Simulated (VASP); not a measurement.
# CsRb (Cmmm) in VASP: single point with PBEsol

Aim: the single point of CsRb with PBEsol.

All numbers are computed with VASP 6.6.1; they aren't measurements. Logs are shortened: lines on timing, memory, paths and dates and some standing lists are left out, and cuts for length are marked.

### Step 1. The cell of the first run

The structure is orthorhombic, space group Cmmm (No. 65). Conventional cell: a = 5.836 Å, b = 8.217 Å, c = 8.335 Å, α = 90.00°, β = 90.00°, γ = 90.00°.

### Step 2. Single point, PBEsol (strain along c alone, the other axes held: +3.0 %)

INCAR

```
ALGO = Fast ; EDIFF = 1E-6
ENCUT = 520 ; GGA = PS
ISIF = 2 ; ISMEAR = 0
LASPH = T ; LCHARG = F
LREAL = F ; LWAVE = F
NBANDS = 26 ; NELM = 60
PREC = Accurate ; SIGMA = 0.1
```

KPOINTS

```
k-points
0
Gamma
  8 6 6
```

POSCAR

```
CsRb
1.0
    5.8356346454      0.0000000000      0.0000000000
    0.0000000000      8.2166085644      0.0000000000
    0.0000000000      0.0000000000      8.3345011199
Cs Rb
2 2
Direct
    0.0000000000      0.0000000000      0.0000000000
    0.5000000000      0.5000000000      0.0000000000
    0.5000000000      0.0000000000      0.5000000000
    0.0000000000      0.5000000000      0.5000000000
```

Potentials or basis: VASP PAW PBE potentials, release 64 (Cs_sv, Rb_sv).

Started as:

```console
$ cat potpaw_PBE.64/Cs_sv/POTCAR potpaw_PBE.64/Rb_sv/POTCAR > POTCAR
$ mpirun -np 1 vasp_std > vasp.out
```

OUTCAR:

```text
EDIFF = 1E-6
   ENCUT = 520
   GGA = PS
   ISIF = 2
   ISMEAR = 0
   LASPH = T
   LREAL = F
   NELM = 60
   PREC = Accurate

 ion  position               nearest neighbor table
   1  0.000  0.000  0.000-
   2  0.500  0.500  0.000-
   3  0.500  0.000  0.500-   4 5.04   4 5.04   4 5.04   4 5.04
   4  0.000  0.500  0.500-   3 5.04   3 5.04   3 5.04   3 5.04

  LATTYP: Found a simple orthorhombic cell.
 ALAT       =     5.8356346454
 B/A-ratio  =     1.4080059948
 C/A-ratio  =     1.4282081772

  Lattice vectors:

 A1 = (   5.8356346454,   0.0000000000,   0.0000000000)
 A2 = (   0.0000000000,   8.2166085644,   0.0000000000)
 A3 = (   0.0000000000,   0.0000000000,   8.3345011199)

Analysis of symmetry for initial positions (statically):
=====================================================================
 Subroutine PRICEL returns following result:

  LATTYP: Found a base centered orthorhombic cell.
 ALAT       =     5.8356346454
 B/A-ratio  =     1.4080059948
 C/A-ratio  =     1.4282081772

  Lattice vectors:

 A1 = (   2.9178173227,  -4.1083042822,   0.0000000000)
 A2 = (   2.9178173227,   4.1083042822,   0.0000000000)
 A3 = (   0.0000000000,   0.0000000000,   8.3345011199)

   2 primitive cells build up your supercell.

 Routine SETGRP: Setting up the symmetry group for a
 simple orthorhombic supercell.

 Subroutine GETGRP returns: Found  8 space group operations
 (whereof  8 operations were pure point group operations)
 out of a pool of  8 trial point group operations.

The static configuration has the point symmetry D_2h.

Analysis of symmetry for dynamics (positions and initial velocities):
=====================================================================
 Subroutine PRICEL returns following result:

  LATTYP: Found a base centered orthorhombic cell.
 ALAT       =     5.8356346454
 B/A-ratio  =     1.4080059948
 C/A-ratio  =     1.4282081772

  Lattice vectors:

 A1 = (   2.9178173227,  -4.1083042822,   0.0000000000)
 A2 = (   2.9178173227,   4.1083042822,   0.0000000000)
 A3 = (   0.0000000000,   0.0000000000,   8.3345011199)

   2 primitive cells build up your supercell.

 Routine SETGRP: Setting up the symmetry group for a
 simple orthorhombic supercell.

 Subroutine GETGRP returns: Found  8 space group operations
 (whereof  8 operations were pure point group operations)
 out of a pool of  8 trial point group operations.

The dynamic configuration has the point symmetry D_2h.

 Subroutine INISYM returns: Found  8 space group operations
 (whereof  8 operations are pure point group operations),
 and found     2 'primitive' translations

----------------------------------------------------------------------------------------

                                     Primitive cell

  volume of cell :     199.8160

  direct lattice vectors                    reciprocal lattice vectors
     2.917817323 -4.108304282  0.000000000     0.171360968 -0.121704715  0.000000000
     2.917817323  4.108304282  0.000000000     0.171360968  0.121704715  0.000000000
     0.000000000  0.000000000  8.334501120     0.000000000  0.000000000  0.119983186

  length of vectors
     5.039029867  5.039029867  8.334501120     0.210182347  0.210182347  0.119983186

  position of ions in fractional coordinates (direct lattice)
     0.000000000  0.000000000  0.000000000
     0.500000000  0.500000000  0.500000000

  ion indices of the primitive-cell ions
   primitive index   ion index
                 1           1
                 2           3

----------------------------------------------------------------------------------------

 KPOINTS: k-points

Automatic generation of k-mesh.
 Grid dimensions read from file:
 generate k-points for:    8    6    6

 Generating k-lattice:

  Cartesian coordinates                     Fractional coordinates (reciprocal lattice)
     0.021420121  0.000000000  0.000000000     0.125000000  0.000000000  0.000000000
     0.000000000  0.020284119  0.000000000     0.000000000  0.166666667  0.000000000
     0.000000000  0.000000000  0.019997198     0.000000000  0.000000000  0.166666667

  Length of vectors
     0.021420121  0.020284119  0.019997198

  Shift w.r.t. Gamma in fractional coordinates (k-lattice)
     0.000000000  0.000000000  0.000000000

 Subroutine IBZKPT returns following result:
 ===========================================

 Found     80 irreducible k-points:

 Following reciprocal coordinates:
            Coordinates               Weight
  0.000000  0.000000  0.000000      1.000000
  0.125000  0.000000  0.000000      2.000000
  0.250000  0.000000  0.000000      2.000000
  0.375000  0.000000  0.000000      2.000000
  0.500000  0.000000  0.000000      1.000000
  0.000000  0.166667  0.000000      2.000000
[... 16 lines left out ...]
  0.250000  0.000000  0.166667      4.000000
  0.375000  0.000000  0.166667      4.000000
 [... further k-points ...]
   k-points           NKPTS =     80   k-points in BZ     NKDIM =     80   number of bands    NBANDS=     26
   number of dos      NEDOS =    301   number of ions     NIONS =      4
   total plane-waves  NPLWV = 196608
   dimension x,y,z NGX =    48 NGY =   64 NGZ =   64
   dimension x,y,z NGXF=    96 NGYF=  128 NGZF=  128
   ions per type =               2   2
   NGX,Y,Z   is equivalent  to a cutoff of  13.67, 12.95, 12.77 a.u.
   NGXF,Y,Z  is equivalent  to a cutoff of  27.35, 25.90, 25.53 a.u.
 SYSTEM =  unknown system
   PREC   = accura    normal or accurate (medium, high low for compatibility)
   ISTART =      0    job   : 0-new  1-cont  2-samecut
   ICHARG =      2    charge: 1-file 2-atom 10-const
   ISPIN  =      1    spin polarized calculation?
   LNONCOLLINEAR =      F non collinear calculations
   LSORBIT =      F    spin-orbit coupling
   LASPH  =      T    aspherical Exc in radial PAW
   ENCUT  =  520.0 eV  38.22 Ry    6.18 a.u.  10.85 15.28 15.50*2*pi/ulx,y,z
   NELM   =     60;   NELMIN=  2; NELMDL= -5     # of ELM steps
   EDIFF  = 0.1E-05   stopping-criterion for ELM
   LREAL  =      F    real-space projection
   EDIFFG = 0.1E-04   stopping-criterion for IOM
   NSW    =      0    number of steps for IOM
   IBRION =     -1    ionic relax: 0-MD 1-quasi-New 2-CG
   NFREE  =      0    steps in history (QN), initial steepest desc. (CG)
   ISIF   =      2    stress and relaxation
   ISYM   =      2    0-nonsym 1-usesym 2-fastsym
   POTIM  = 0.5000    time-step for ionic-motion
   TEBEG  =    0.0;   TEEND  =   0.0 temperature during run
   PSTRESS=    0.0 pullay stress
   NELECT =      36.0000    total number of electrons
   NUPDOWN=      -1.0000    fix difference up-down
   EMIN   =  10.00;   EMAX   =-10.00  energy-range for DOS
   EFERMI =   0.00;   METHOD = LEGACY
   ISMEAR =     0;   SIGMA  =   0.10  broadening in eV -4-tet -1-fermi 0-gaus
   EFERMI_NEDOS =   21; number of points for ismear=-14 and -15
   IALGO  =     68    algorithm
   IMIX   =      4    mixing-type and parameters
     AMIX     =   0.40;   BMIX     =  1.00
     AMIX_MAG =   1.60;   BMIX_MAG =  1.00
  volume/ion in A,a.u.               =      99.91       674.21
  Fermi-wavevector in a.u.,A,eV,Ry     =   0.733875  1.386823  7.327729  0.538573
  Thomas-Fermi vector in A             =   1.826691
   LORBIT       =      0    0 simple, 1 ext, 2 COOP (PROOUT), +10 PAW based schemes
   GGA     = PS    functional components
   LHFCALC =     F    Hartree Fock is set to
   AEXX    =    0.0000 exact exchange contribution
   IVDW    =     0    specifies the selected vdW correction
   LEPSILON=     F    determine dielectric tensor
   LRPA    =     F    only Hartree local field effects (RPA)
 non-spin polarized calculation
 RMM-DIIS sequential band-by-band and
 Gauss-broadening in eV      SIGMA  =   0.10
  energy-cutoff  :      520.00
  volume of cell :      399.63
 maximum number of plane-waves:     10822
 NGX is ok and might be reduce to    48
   NGX = 21   NGY = 31   NGZ = 31

 number of electron      36.0000001 magnetization

 Free energy of the ion-electron system (eV)
  ---------------------------------------------------
  ext. energy  EPLUGINS =         0.00000000
  ---------------------------------------------------
  free energy    TOTEN  =        -3.92877149 eV

  energy without entropy =       -3.90658482  energy(sigma->0) =       -3.91767816

 E-fermi :   0.2574     XC(G=0):  -5.5764

 val. band max:        0.2570368824   @ k =   0.2500   0.3333   0.5000
 cond. band min:       0.2573568796   @ k =   0.3750   0.1667   0.3333
 fundamental gap:      0.0003199972
 Fermi energy:         0.2573560507

 k-point     1 :       0.0000    0.0000    0.0000
  band No.  band energies     occupation
      1     -28.6000      2.00000
      2     -28.5974      2.00000
      3     -23.5717      2.00000
      4     -23.5594      2.00000
      5     -12.7147      2.00000
      6     -12.7032      2.00000
[... 18 lines left out ...]
     25       2.2878      0.00000
     26       3.3164      0.00000

 k-point     2 :       0.1250    0.0000    0.0000
  band No.  band energies     occupation
      1     -28.5999      2.00000
      2     -28.5975      2.00000
      3     -23.5711      2.00000
      4     -23.5598      2.00000
      5     -12.7122      2.00000
      6     -12.7026      2.00000
[... 18 lines left out ...]
     25       2.1266      0.00000
     26       3.1668      0.00000

 k-point     3 :       0.2500    0.0000    0.0000
  band No.  band energies     occupation
      1     -28.5996      2.00000
      2     -28.5978      2.00000
      3     -23.5695      2.00000
      4     -23.5608      2.00000
      5     -12.7051      2.00000
      6     -12.7008      2.00000
[... 572 lines left out ...]
 k-point    23 :       0.2500    0.0000    0.1667
  band No.  band energies     occupation
      1     -28.5996      2.00000
      2     -28.5978      2.00000
      3     -23.5695      2.00000
      4     -23.5608      2.00000
      5     -12.7051      2.00000
      6     -12.7008      2.00000
[... 18 lines left out ...]
     25       1.8409      0.00000
     26       2.6700      0.00000

 k-point    24 :       0.3750    0.0000    0.1667
  band No.  band energies     occupation
      1     -28.5991      2.00000
      2     -28.5981      2.00000
      3     -23.5672      2.00000
      4     -23.5625      2.00000
      5     -12.6986      2.00000
      6     -12.6963      2.00000
[... 18 lines left out ...]
     25       1.6354      0.00000
     26       2.4332      0.00000

 [... further k-points ...]

------------------------ aborting loop because EDIFF is reached ----------------------------------------

  FORCE on cell =-STRESS in cart. coord.  units (eV):
  Direction    XX          YY          ZZ          XY          YZ          ZX
  --------------------------------------------------------------------------------------
  -------------------------------------------------------------------------------------
  Total       -0.2298175     -0.1158111     -0.2804365      0.0000000      0.0000000      0.0000000
  in kB       -0.9213685     -0.4643018     -1.1243067      0.0000000      0.0000000      0.0000000
  external PRESSURE =      -0.8366590 kB  Pullay stress =       0.0000000 kB

 VOLUME and BASIS-vectors are now :
 -----------------------------------------------------------------------------
  energy-cutoff  :      520.00
  volume of cell :      399.63
      direct lattice vectors                 reciprocal lattice vectors
     5.835634645  0.000000000  0.000000000     0.171360968  0.000000000  0.000000000
     0.000000000  8.216608564  0.000000000     0.000000000  0.121704715  0.000000000
     0.000000000  0.000000000  8.334501120     0.000000000  0.000000000  0.119983186

 POSITION                                       TOTAL-FORCE (eV/Angst)
 -----------------------------------------------------------------------------------
      0.00000      0.00000      0.00000        -0.000000     -0.000000      0.000000
      2.91782      4.10830      0.00000        -0.000000      0.000000      0.000000
      2.91782      0.00000      4.16725         0.000000     -0.000000     -0.000000
      0.00000      4.10830      4.16725        -0.000000     -0.000000      0.000000
 -----------------------------------------------------------------------------------
    total drift:                                0.000000      0.000000     -0.000000

  FREE ENERGIE OF THE ION-ELECTRON SYSTEM (eV)
  ---------------------------------------------------
  free  energy   TOTEN  =        -3.9287714932 eV

  energy  without entropy=       -3.9065848231  energy(sigma->0) =       -3.91767816
```

Wall time 7.9 min (1 thread of AMD EPYC 9R45 (Zen 5), shared host); peak memory 0.91 GiB.

What came out:

```yaml
Free_energy: -3.9288 eV
Pressure: -0.1 GPa
Band_gap_on_the_k_mesh: zero (bands 18 and 19 overlap by 0.90 eV)
```

Caveat: the cell differs from its parent crystal (strain along c alone, the other axes held: +3.0 %); the PAW data sets were made with another functional, which shifts forces and pressure a little; spin-orbit coupling is left out, which moves the levels of the heavy elements.
